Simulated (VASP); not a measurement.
## Gap of GaCuSe2, level by level

How far up the ladder of functionals must one climb to get the gap of GaCuSe2 right? The levels: LDA, PBEsol, PBE, r2SCAN, TB-mBJ, BLYP, TPSS, HSE06, HSEsol and B3LYP. The start is a cell from a database of measured crystal structures.

Program: VASP 6.6.1. Level of theory: LDA; plane waves and PAW (Ga_d, Cu, Se), in the first sound run; inputs show where later runs differ. Results are calculated unless marked as measured.

The experiments to compare with:

For CuGaSe2, tetragonal chalcopyrite (n-type Bridgman-grown single crystal), “Growth and anisotropy of transport properties of CuGaSe2 single crystals” (2018, pmc:6251020) gives, by temperature-dependent Hall effect: band gap (thermal gap from Hall coefficient in intrinsic region, perpendicular …) 1.7 eV [thermal activation gap from Hall coefficient slope in the high-temperature intrinsic …].

Most raw output is cut from this account.

### Step 1. The starting structure

The structure is tetragonal, space group I-42d (No. 122). The conventional cell has a = 5.619 Å, b = 5.619 Å, c = 11.026 Å, α = 90.00°, β = 90.00°, γ = 90.00°. Nearest to Ga lie 4 Se at 2.42 Å. Nearest to Cu lie 4 Se at 2.42 Å. Nearest to Se lie 2 Ga at 2.42 Å and 2 Cu at 2.42 Å. Farther neighbours and most contacts between anions are not listed.

Structure file:

```xyz
8
Lattice="-2.8096 2.8096 5.5130 2.8096 -2.8096 5.5130 2.8096 2.8096 -5.5130" Properties=species:S:1:pos:R:3 pbc="T T T"
Ga    0.0000    0.0000    5.5130
Ga    2.8096    0.0000    2.7565
Cu    0.0000    0.0000    0.0000
Cu    0.0000    2.8096    2.7565
Se    1.4083    1.4048    1.3783
Se    1.4048    4.2108   -1.3783
Se    1.4013    1.4048    6.8913
Se    1.4048   -1.4013    4.1348
```

### Step 2. Bands with LDA

Levels along the symmetry lines show where the bands peak and cross; KPOINTS_OPT computes them in the converged potential. LDA, the lowest rung, knows the local density alone.

File INCAR:

```
SYSTEM = GaCuSe2
PREC = Accurate
ENCUT = 400
EDIFF = 1E-06
NELM = 100
ISMEAR = 0
SIGMA = 0.02
LREAL = .FALSE.
ALGO = Normal
GGA = CA
NBANDS = 56
LASPH = .TRUE.
LORBIT = 11
LWAVE = .FALSE.
LCHARG = .FALSE.
KPAR = 8
```

File POSCAR:

```
GaCuSe2
1.0
   -2.8095500000      2.8095500000      5.5130000000
    2.8095500000     -2.8095500000      5.5130000000
    2.8095500000      2.8095500000     -5.5130000000
Ga Cu Se
2 2 4
Direct
    0.5000000000      0.5000000000      0.0000000000
    0.2500000000      0.7500000000      0.5000000000
    0.0000000000      0.0000000000      0.0000000000
    0.7500000000      0.2500000000      0.5000000000
    0.3750000000      0.3756200000      0.5006200000
    0.6243800000      0.1250000000      0.9993800000
    0.8750000000      0.8743800000      0.4993800000
    0.1256200000      0.6250000000      0.0006200000
```

File KPOINTS:

```
Automatic mesh
0
Gamma
4 4 4
0 0 0
```

File KPOINTS_OPT:

```
Line mode
12
Line-mode
Reciprocal
  0.00000000   0.00000000   0.00000000 GAMMA
  0.00000000   0.00000000   0.50000000 X

  0.00000000   0.00000000   0.50000000 X
 -0.12985765   0.12985765   0.50000000 Y

 -0.12985765   0.12985765   0.50000000 Y
 -0.31492883   0.31492883   0.31492883 S

 -0.31492883   0.31492883   0.31492883 S
  0.00000000   0.00000000   0.00000000 GAMMA

  0.00000000   0.00000000   0.00000000 GAMMA
  0.50000000   0.50000000  -0.50000000 Z

  0.50000000   0.50000000  -0.50000000 Z
  0.31492883   0.68507117  -0.31492883 S1

  0.31492883   0.68507117  -0.31492883 S1
  0.00000000   0.50000000   0.00000000 N

  0.00000000   0.50000000   0.00000000 N
  0.25000000   0.25000000   0.25000000 P

  0.25000000   0.25000000   0.25000000 P
  0.50000000   0.50000000  -0.12985765 Y1

  0.50000000   0.50000000  -0.12985765 Y1
  0.50000000   0.50000000  -0.50000000 Z

  0.00000000   0.00000000   0.50000000 X
  0.25000000   0.25000000   0.25000000 P
```

Potentials, in the order of the species: Ga_d, Cu and Se (PBE family, release 64).

The run is started by

```console
$ mpirun -np 8 vasp_std
```

Run time: 71 s. Hardware: 8 MPI ranks of Intel Xeon 6975P-C (Granite Rapids), shared host; peak memory 2.9 GiB; 9.4 min of CPU time.

Spin-orbit coupling is off here; it would split degenerate levels, and it lifts a valence top of Se p states by about 0.1 eV. The PAW data sets were made with PBE, though LDA sets exist; this is a small mismatch. At this level the cell is under a tension of 2.9 GPa, so at these settings it is away from equilibrium.

This step gave:

- electronic steps: 15
- electrons: 72
- bands: 56
- irreducible k points: 13
- symmetry operations: 8
- free energy (TOTEN): -36.99 eV
- Fermi energy: 3.752 eV
- pressure: -2.919 GPa
- metallic: no
- least gap on mesh and path: 0.1209 eV
- least direct gap on mesh and path: 0.121 eV
- valence top at k: 0, 0, 0
- conduction bottom at k: 0, 0, 0
- least direct gap at k: 0, 0, 0

The electronic bands at the labelled points (eV, zero at the valence-band top; v1 is the highest filled band, c1 the lowest empty one):

| point | v4 | v3 | v2 | v1 | c1 | c2 | c3 | c4 |
| --- | --- | --- | --- | --- | --- | --- | --- | --- |
| Γ | -1.61 | -0.13 | -0.13 | 0.00 | 0.12 | 1.82 | 2.21 | 3.95 |
| 0.45 of the way | -1.39 | -1.31 | -0.60 | -0.26 | 1.58 | 2.16 | 3.18 | 3.54 |
| X | -0.85 | -0.85 | -0.52 | -0.52 | 1.11 | 1.11 | 3.25 | 3.25 |
| 0.45 of the way | -0.86 | -0.86 | -0.57 | -0.57 | 1.18 | 1.18 | 3.40 | 3.40 |
| Y | -0.89 | -0.89 | -0.73 | -0.73 | 1.40 | 1.40 | 3.78 | 3.78 |
| 0.45 of the way | -1.24 | -1.10 | -0.78 | -0.68 | 1.85 | 1.93 | 2.91 | 3.59 |
| S | -1.48 | -1.26 | -0.77 | -0.58 | 1.92 | 2.37 | 2.44 | 3.39 |
| 0.45 of the way | -1.48 | -1.13 | -0.79 | -0.48 | 1.94 | 2.72 | 2.97 | 3.38 |
| Γ | -1.61 | -0.13 | -0.13 | 0.00 | 0.12 | 1.82 | 2.21 | 3.95 |
| 0.55 of the way | -1.49 | -1.01 | -0.59 | -0.59 | 1.69 | 1.94 | 2.39 | 2.63 |
| Z | -1.27 | -1.27 | -0.94 | -0.94 | 1.82 | 1.82 | 1.87 | 1.87 |
| 0.45 of the way | -1.34 | -1.11 | -1.01 | -0.84 | 1.77 | 2.04 | 2.10 | 2.31 |
| S1 | -1.48 | -1.26 | -0.77 | -0.58 | 1.92 | 2.37 | 2.44 | 3.39 |
| 0.45 of the way | -1.44 | -1.25 | -0.95 | -0.49 | 2.02 | 2.45 | 2.70 | 3.66 |
| N | -1.38 | -1.28 | -1.15 | -0.58 | 2.16 | 2.55 | 3.16 | 4.08 |
| 0.45 of the way | -1.22 | -1.14 | -0.84 | -0.75 | 1.73 | 2.18 | 3.11 | 3.84 |
| P | -0.88 | -0.88 | -0.71 | -0.71 | 1.58 | 1.58 | 2.96 | 2.96 |
| 0.55 of the way | -0.93 | -0.87 | -0.66 | -0.63 | 1.19 | 1.53 | 3.31 | 3.33 |
| Y1 | -0.89 | -0.89 | -0.73 | -0.73 | 1.40 | 1.40 | 3.78 | 3.78 |
| 0.55 of the way | -1.07 | -1.07 | -0.97 | -0.97 | 1.96 | 1.96 | 2.42 | 2.42 |
| Z | -1.27 | -1.27 | -0.94 | -0.94 | 1.82 | 1.82 | 1.87 | 1.87 |
| jump to X | -0.85 | -0.85 | -0.52 | -0.52 | 1.11 | 1.11 | 3.25 | 3.25 |
| 0.45 of the way | -0.86 | -0.86 | -0.62 | -0.62 | 1.30 | 1.30 | 3.15 | 3.15 |
| P | -0.88 | -0.88 | -0.71 | -0.71 | 1.58 | 1.58 | 2.96 | 2.96 |

Of the projections kept (Ga, Cu, Se), the largest for each band there; the rest of the weight can lie on other orbitals:

| point | v4 | v3 | v2 | v1 | c1 | c2 | c3 | c4 |
| --- | --- | --- | --- | --- | --- | --- | --- | --- |
| Γ | Cu 0.93 | Cu 0.52 | Cu 0.52 | Cu 0.54 | Se 0.49 | Ga 0.37 | Se 0.39 | Ga 0.61 |
| X | Cu 0.69 | Cu 0.69 | Cu 0.64 | Cu 0.64 | Ga 0.41 | Ga 0.41 | Se 0.34 | Se 0.34 |
| Y | Cu 0.70 | Cu 0.70 | Cu 0.68 | Cu 0.68 | Se 0.45 | Se 0.45 | Se 0.40 | Se 0.40 |
| S | Cu 0.86 | Cu 0.83 | Cu 0.67 | Cu 0.66 | Ga 0.45 | Se 0.51 | Se 0.44 | Se 0.42 |
| Γ | Cu 0.93 | Cu 0.52 | Cu 0.52 | Cu 0.54 | Se 0.49 | Ga 0.37 | Se 0.39 | Ga 0.61 |
| Z | Cu 0.73 | Cu 0.73 | Cu 0.74 | Cu 0.74 | Ga 0.41 | Ga 0.41 | Ga 0.38 | Ga 0.38 |

Force by atom:

| atom | x (eV/Å) | y (eV/Å) | z (eV/Å) | size |
| --- | --- | --- | --- | --- |
| Ga1 | 0.000 | 0.000 | 0.000 | 0.000 |
| Ga2 | 0.000 | 0.000 | 0.000 | 0.000 |
| Cu3 | 0.000 | 0.000 | 0.000 | 0.000 |
| Cu4 | 0.000 | 0.000 | 0.000 | 0.000 |
| Se5 | -0.424 | 0.000 | 0.000 | 0.424 |
| Se6 | 0.000 | 0.424 | 0.000 | 0.424 |
| Se7 | 0.424 | 0.000 | 0.000 | 0.424 |
| Se8 | 0.000 | -0.424 | 0.000 | 0.424 |

The gap is 0.12 eV, direct at Γ. The gap lies -1.58 eV from the measured 1.70 eV.

### Step 3. Bands with PBEsol

This step: PBEsol; plane waves and PAW (Ga_d, Cu, Se) (VASP 6.6.1).

PBEsol restores the gradient expansion of exchange and is tuned for the cells of solids.

Changes to INCAR since step 2:

```diff
@@ -9,3 +9,3 @@
 ALGO = Normal
-GGA = CA
+GGA = PS
 NBANDS = 56
```

POSCAR is that of step 2.

KPOINTS is that of step 2.

KPOINTS_OPT is that of step 2.

The run is started by

```console
$ mpirun -np 8 vasp_std
```

It took 76 s on 8 MPI ranks; peak memory 3.5 GiB.

The PAW data sets were made with PBE, which is usual practice but a small mismatch for other functionals.

Numbers from this step:

```yaml
free_energy_toten: -34.35 eV
fermi_energy: 3.972 eV
pressure: -0.7734 GPa
least_gap_on_mesh_and_path: 0.1777 eV
least_direct_gap_on_mesh_and_path: 0.1777 eV
```

The electronic bands at the labelled points (eV, zero at the valence-band top; v1 is the highest filled band, c1 the lowest empty one):

| point | v4 | v3 | v2 | v1 | c1 | c2 | c3 | c4 |
| --- | --- | --- | --- | --- | --- | --- | --- | --- |
| Γ | -1.57 | -0.13 | -0.13 | 0.00 | 0.18 | 1.81 | 2.23 | 3.96 |
| 0.45 of the way | -1.36 | -1.27 | -0.59 | -0.26 | 1.61 | 2.18 | 3.19 | 3.56 |
| X | -0.83 | -0.83 | -0.51 | -0.51 | 1.15 | 1.15 | 3.28 | 3.28 |
| 0.45 of the way | -0.84 | -0.84 | -0.56 | -0.56 | 1.22 | 1.22 | 3.42 | 3.42 |
| Y | -0.87 | -0.87 | -0.71 | -0.71 | 1.44 | 1.44 | 3.81 | 3.81 |
| 0.45 of the way | -1.21 | -1.07 | -0.77 | -0.67 | 1.88 | 1.96 | 2.91 | 3.60 |
| S | -1.44 | -1.23 | -0.75 | -0.57 | 1.94 | 2.41 | 2.45 | 3.39 |
| 0.45 of the way | -1.45 | -1.10 | -0.78 | -0.47 | 1.97 | 2.75 | 2.98 | 3.38 |
| Γ | -1.57 | -0.13 | -0.13 | 0.00 | 0.18 | 1.81 | 2.23 | 3.96 |
| 0.55 of the way | -1.46 | -0.97 | -0.59 | -0.59 | 1.72 | 1.95 | 2.40 | 2.63 |
| Z | -1.25 | -1.25 | -0.93 | -0.93 | 1.84 | 1.84 | 1.87 | 1.87 |
| 0.45 of the way | -1.31 | -1.09 | -0.99 | -0.82 | 1.78 | 2.07 | 2.10 | 2.31 |
| S1 | -1.44 | -1.23 | -0.75 | -0.57 | 1.94 | 2.41 | 2.45 | 3.39 |
| 0.45 of the way | -1.41 | -1.22 | -0.93 | -0.48 | 2.05 | 2.48 | 2.70 | 3.67 |
| N | -1.36 | -1.25 | -1.12 | -0.57 | 2.19 | 2.57 | 3.17 | 4.09 |
| 0.45 of the way | -1.18 | -1.12 | -0.82 | -0.73 | 1.76 | 2.21 | 3.13 | 3.86 |
| P | -0.87 | -0.87 | -0.69 | -0.69 | 1.61 | 1.61 | 2.99 | 2.99 |
| 0.55 of the way | -0.91 | -0.85 | -0.65 | -0.62 | 1.23 | 1.57 | 3.34 | 3.35 |
| Y1 | -0.87 | -0.87 | -0.71 | -0.71 | 1.44 | 1.44 | 3.81 | 3.81 |
| 0.55 of the way | -1.04 | -1.04 | -0.95 | -0.95 | 1.98 | 1.98 | 2.43 | 2.43 |
| Z | -1.25 | -1.25 | -0.93 | -0.93 | 1.84 | 1.84 | 1.87 | 1.87 |
| jump to X | -0.83 | -0.83 | -0.51 | -0.51 | 1.15 | 1.15 | 3.28 | 3.28 |
| 0.45 of the way | -0.84 | -0.84 | -0.60 | -0.60 | 1.34 | 1.34 | 3.18 | 3.18 |
| P | -0.87 | -0.87 | -0.69 | -0.69 | 1.61 | 1.61 | 2.99 | 2.99 |

Of the projections kept (Ga, Cu, Se), the largest for each band there; the rest of the weight can lie on other orbitals:

| point | v4 | v3 | v2 | v1 | c1 | c2 | c3 | c4 |
| --- | --- | --- | --- | --- | --- | --- | --- | --- |
| Γ | Cu 0.94 | Cu 0.54 | Cu 0.54 | Cu 0.55 | Se 0.49 | Ga 0.37 | Se 0.38 | Ga 0.61 |
| X | Cu 0.70 | Cu 0.70 | Cu 0.66 | Cu 0.66 | Ga 0.42 | Ga 0.42 | Se 0.34 | Se 0.34 |
| Y | Cu 0.71 | Cu 0.71 | Cu 0.70 | Cu 0.70 | Se 0.45 | Se 0.45 | Se 0.39 | Se 0.39 |
| S | Cu 0.87 | Cu 0.84 | Cu 0.68 | Cu 0.68 | Ga 0.46 | Se 0.51 | Se 0.45 | Se 0.42 |
| Γ | Cu 0.94 | Cu 0.54 | Cu 0.54 | Cu 0.55 | Se 0.49 | Ga 0.37 | Se 0.38 | Ga 0.61 |
| Z | Cu 0.75 | Cu 0.75 | Cu 0.75 | Cu 0.75 | Ga 0.42 | Ga 0.42 | Ga 0.38 | Ga 0.38 |

Force by atom:

| atom | x (eV/Å) | y (eV/Å) | z (eV/Å) | size |
| --- | --- | --- | --- | --- |
| Ga1 | 0.000 | 0.000 | 0.000 | 0.000 |
| Ga2 | 0.000 | 0.000 | 0.000 | 0.000 |
| Cu3 | 0.000 | 0.000 | 0.000 | 0.000 |
| Cu4 | 0.000 | 0.000 | 0.000 | 0.000 |
| Se5 | -0.405 | 0.000 | 0.000 | 0.405 |
| Se6 | 0.000 | 0.405 | 0.000 | 0.405 |
| Se7 | 0.405 | 0.000 | 0.000 | 0.405 |
| Se8 | 0.000 | -0.405 | 0.000 | 0.405 |

The gap is 0.18 eV, direct at Γ. Against LDA that is +0.06 eV; the cost is about the same. The gap lies -1.52 eV from the measured 1.70 eV.

### Step 4. Bands with PBE

This step: PBE; plane waves and PAW (Ga_d, Cu, Se) (VASP 6.6.1).

PBE, the usual starting point, adds the gradient of the density.

Changes to INCAR since step 3:

```diff
@@ -9,3 +9,3 @@
 ALGO = Normal
-GGA = PS
+GGA = PE
 NBANDS = 56
```

POSCAR is that of step 3.

KPOINTS is that of step 3.

KPOINTS_OPT is that of step 3.

The run is started by

```console
$ mpirun -np 8 vasp_std
```

Wall time 76 s (8 MPI ranks); peak memory 3.4 GiB.

At this level the cell is under a pressure of 2.8 GPa, so at these settings it is away from equilibrium.

The electronic bands at the labelled points (eV, zero at the valence-band top; v1 is the highest filled band, c1 the lowest empty one):

| point | v4 | v3 | v2 | v1 | c1 | c2 | c3 | c4 |
| --- | --- | --- | --- | --- | --- | --- | --- | --- |
| Γ | -1.53 | -0.13 | -0.13 | 0.00 | 0.25 | 1.91 | 2.28 | 4.00 |
| 0.45 of the way | -1.33 | -1.24 | -0.57 | -0.26 | 1.64 | 2.24 | 3.24 | 3.63 |
| X | -0.82 | -0.82 | -0.50 | -0.50 | 1.20 | 1.20 | 3.34 | 3.34 |
| 0.45 of the way | -0.83 | -0.83 | -0.55 | -0.55 | 1.26 | 1.26 | 3.48 | 3.48 |
| Y | -0.86 | -0.86 | -0.70 | -0.70 | 1.48 | 1.48 | 3.86 | 3.86 |
| 0.45 of the way | -1.19 | -1.05 | -0.75 | -0.66 | 1.91 | 1.99 | 2.99 | 3.66 |
| S | -1.41 | -1.20 | -0.74 | -0.56 | 1.98 | 2.42 | 2.52 | 3.47 |
| 0.45 of the way | -1.42 | -1.07 | -0.77 | -0.46 | 1.99 | 2.77 | 3.06 | 3.46 |
| Γ | -1.53 | -0.13 | -0.13 | 0.00 | 0.25 | 1.91 | 2.28 | 4.00 |
| 0.55 of the way | -1.44 | -0.94 | -0.57 | -0.57 | 1.74 | 2.02 | 2.47 | 2.71 |
| Z | -1.23 | -1.23 | -0.91 | -0.91 | 1.88 | 1.88 | 1.97 | 1.97 |
| 0.45 of the way | -1.28 | -1.06 | -0.97 | -0.81 | 1.84 | 2.10 | 2.18 | 2.40 |
| S1 | -1.41 | -1.20 | -0.74 | -0.56 | 1.98 | 2.42 | 2.52 | 3.47 |
| 0.45 of the way | -1.39 | -1.19 | -0.92 | -0.47 | 2.07 | 2.51 | 2.78 | 3.73 |
| N | -1.34 | -1.22 | -1.10 | -0.56 | 2.21 | 2.60 | 3.24 | 4.15 |
| 0.45 of the way | -1.16 | -1.10 | -0.80 | -0.72 | 1.79 | 2.24 | 3.20 | 3.92 |
| P | -0.85 | -0.85 | -0.68 | -0.68 | 1.64 | 1.64 | 3.06 | 3.06 |
| 0.55 of the way | -0.89 | -0.84 | -0.64 | -0.61 | 1.27 | 1.60 | 3.40 | 3.41 |
| Y1 | -0.86 | -0.86 | -0.70 | -0.70 | 1.48 | 1.48 | 3.86 | 3.86 |
| 0.55 of the way | -1.02 | -1.02 | -0.93 | -0.93 | 2.01 | 2.01 | 2.51 | 2.51 |
| Z | -1.23 | -1.23 | -0.91 | -0.91 | 1.88 | 1.88 | 1.97 | 1.97 |
| jump to X | -0.82 | -0.82 | -0.50 | -0.50 | 1.20 | 1.20 | 3.34 | 3.34 |
| 0.45 of the way | -0.83 | -0.83 | -0.59 | -0.59 | 1.38 | 1.38 | 3.24 | 3.24 |
| P | -0.85 | -0.85 | -0.68 | -0.68 | 1.64 | 1.64 | 3.06 | 3.06 |

Of the projections kept (Ga, Cu, Se), the largest for each band there; the rest of the weight can lie on other orbitals:

| point | v4 | v3 | v2 | v1 | c1 | c2 | c3 | c4 |
| --- | --- | --- | --- | --- | --- | --- | --- | --- |
| Γ | Cu 0.94 | Cu 0.55 | Cu 0.55 | Cu 0.56 | Se 0.48 | Ga 0.37 | Se 0.39 | Ga 0.61 |
| X | Cu 0.71 | Cu 0.71 | Cu 0.66 | Cu 0.66 | Ga 0.42 | Ga 0.42 | Se 0.34 | Se 0.34 |
| Y | Cu 0.72 | Cu 0.72 | Cu 0.70 | Cu 0.70 | Se 0.45 | Se 0.45 | Se 0.39 | Se 0.39 |
| S | Cu 0.87 | Cu 0.84 | Cu 0.69 | Cu 0.68 | Ga 0.45 | Se 0.51 | Ga 0.43 | Se 0.42 |
| Γ | Cu 0.94 | Cu 0.55 | Cu 0.55 | Cu 0.56 | Se 0.48 | Ga 0.37 | Se 0.39 | Ga 0.61 |
| Z | Cu 0.75 | Cu 0.75 | Cu 0.76 | Cu 0.76 | Ga 0.41 | Ga 0.41 | Ga 0.39 | Ga 0.39 |

The gap is 0.25 eV, direct at Γ. Against LDA that is +0.13 eV; the cost is about the same. The gap lies -1.45 eV from the measured 1.70 eV.

### Step 5. Bands with r2SCAN

This step: r2SCAN; plane waves and PAW (Ga_d, Cu, Se) (VASP 6.6.1).

r2SCAN adds the kinetic-energy density, costs more than a GGA and is run with LASPH.

Changes to INCAR since step 4:

```diff
@@ -9,5 +9,5 @@
 ALGO = Normal
-GGA = PE
+METAGGA = R2SCAN
+LASPH = .TRUE.
 NBANDS = 56
-LASPH = .TRUE.
 LORBIT = 11
```

POSCAR is that of step 4.

KPOINTS is that of step 4.

KPOINTS_OPT is that of step 4.

The run is started by

```console
$ mpirun -np 8 vasp_std
```

The job ended after 3.9 min (8 MPI ranks; peak memory 3.6 GiB).

Electronic bands along the path, in eV, zero at the valence-band top; v1 is the highest filled band, c1 the lowest empty one:

| point | v4 | v3 | v2 | v1 | c1 | c2 | c3 | c4 |
| --- | --- | --- | --- | --- | --- | --- | --- | --- |
| Γ | -1.48 | -0.13 | -0.13 | 0.00 | 0.63 | 2.16 | 2.52 | 4.30 |
| 0.45 of the way | -1.30 | -1.19 | -0.55 | -0.26 | 1.92 | 2.49 | 3.55 | 4.00 |
| X | -0.80 | -0.80 | -0.49 | -0.49 | 1.49 | 1.49 | 3.71 | 3.71 |
| 0.45 of the way | -0.81 | -0.81 | -0.54 | -0.54 | 1.55 | 1.55 | 3.85 | 3.85 |
| Y | -0.84 | -0.84 | -0.68 | -0.68 | 1.77 | 1.77 | 4.22 | 4.22 |
| 0.45 of the way | -1.15 | -1.02 | -0.74 | -0.64 | 2.17 | 2.28 | 3.28 | 3.96 |
| S | -1.38 | -1.17 | -0.73 | -0.55 | 2.22 | 2.71 | 2.81 | 3.76 |
| 0.45 of the way | -1.40 | -1.02 | -0.76 | -0.44 | 2.25 | 3.04 | 3.38 | 3.73 |
| Γ | -1.48 | -0.13 | -0.13 | 0.00 | 0.63 | 2.16 | 2.52 | 4.30 |
| 0.55 of the way | -1.42 | -0.85 | -0.57 | -0.57 | 1.99 | 2.26 | 2.73 | 2.97 |
| Z | -1.19 | -1.19 | -0.90 | -0.90 | 2.10 | 2.10 | 2.22 | 2.22 |
| 0.45 of the way | -1.23 | -1.04 | -0.94 | -0.79 | 2.07 | 2.32 | 2.43 | 2.65 |
| S1 | -1.38 | -1.17 | -0.73 | -0.55 | 2.22 | 2.71 | 2.81 | 3.76 |
| 0.45 of the way | -1.35 | -1.16 | -0.90 | -0.46 | 2.33 | 2.78 | 3.08 | 4.06 |
| N | -1.32 | -1.19 | -1.07 | -0.54 | 2.47 | 2.86 | 3.54 | 4.51 |
| 0.45 of the way | -1.13 | -1.08 | -0.78 | -0.69 | 2.05 | 2.51 | 3.55 | 4.28 |
| P | -0.84 | -0.84 | -0.65 | -0.65 | 1.90 | 1.90 | 3.46 | 3.46 |
| 0.55 of the way | -0.87 | -0.82 | -0.62 | -0.59 | 1.56 | 1.87 | 3.79 | 3.79 |
| Y1 | -0.84 | -0.84 | -0.68 | -0.68 | 1.77 | 1.77 | 4.22 | 4.22 |
| 0.55 of the way | -0.99 | -0.99 | -0.91 | -0.91 | 2.25 | 2.25 | 2.77 | 2.77 |
| Z | -1.19 | -1.19 | -0.90 | -0.90 | 2.10 | 2.10 | 2.22 | 2.22 |
| jump to X | -0.80 | -0.80 | -0.49 | -0.49 | 1.49 | 1.49 | 3.71 | 3.71 |
| 0.45 of the way | -0.81 | -0.81 | -0.57 | -0.57 | 1.66 | 1.66 | 3.62 | 3.62 |
| P | -0.84 | -0.84 | -0.65 | -0.65 | 1.90 | 1.90 | 3.46 | 3.46 |

Of the projections kept (Ga, Cu, Se), the largest for each band there; the rest of the weight can lie on other orbitals:

| point | v4 | v3 | v2 | v1 | c1 | c2 | c3 | c4 |
| --- | --- | --- | --- | --- | --- | --- | --- | --- |
| Γ | Cu 0.94 | Cu 0.58 | Cu 0.58 | Cu 0.59 | Se 0.49 | Ga 0.37 | Se 0.39 | Ga 0.59 |
| X | Cu 0.74 | Cu 0.74 | Cu 0.69 | Cu 0.69 | Ga 0.43 | Ga 0.43 | Cu 0.34 | Cu 0.34 |
| Y | Cu 0.75 | Cu 0.75 | Cu 0.73 | Cu 0.73 | Se 0.45 | Se 0.45 | Se 0.38 | Se 0.38 |
| S | Cu 0.88 | Cu 0.86 | Cu 0.72 | Cu 0.71 | Ga 0.46 | Se 0.50 | Ga 0.43 | Se 0.43 |
| Γ | Cu 0.94 | Cu 0.58 | Cu 0.58 | Cu 0.59 | Se 0.49 | Ga 0.37 | Se 0.39 | Ga 0.59 |
| Z | Cu 0.88 | Cu 0.88 | Cu 0.78 | Cu 0.78 | Ga 0.42 | Ga 0.42 | Ga 0.39 | Ga 0.39 |

The gap is 0.63 eV, direct at Γ. Against LDA that is +0.51 eV; this run took 3.3 times the core time. The gap lies -1.07 eV from the measured 1.70 eV.

(Part 1 of 2 ends here.)

[Lines on the potential files, build, host, timing and source positions are cut from VASP's logs without a mark.]

[Logs are printed without paths, hosts, clocks, repeated set-up lines and the standing remarks that a program may print on its own settings, such as how far it seeks lower states.]

[Hosts, paths, dates, database ids (printed as entryN), source tags and the programs' standing remarks are cut or masked in the printed files.]

[A measured line is paired with the nearest computed mode of its activity, which favours agreement.]

[In band tables of VASP the shares of atoms and orbitals are scaled to a sum of 1 inside the atoms' spheres.]
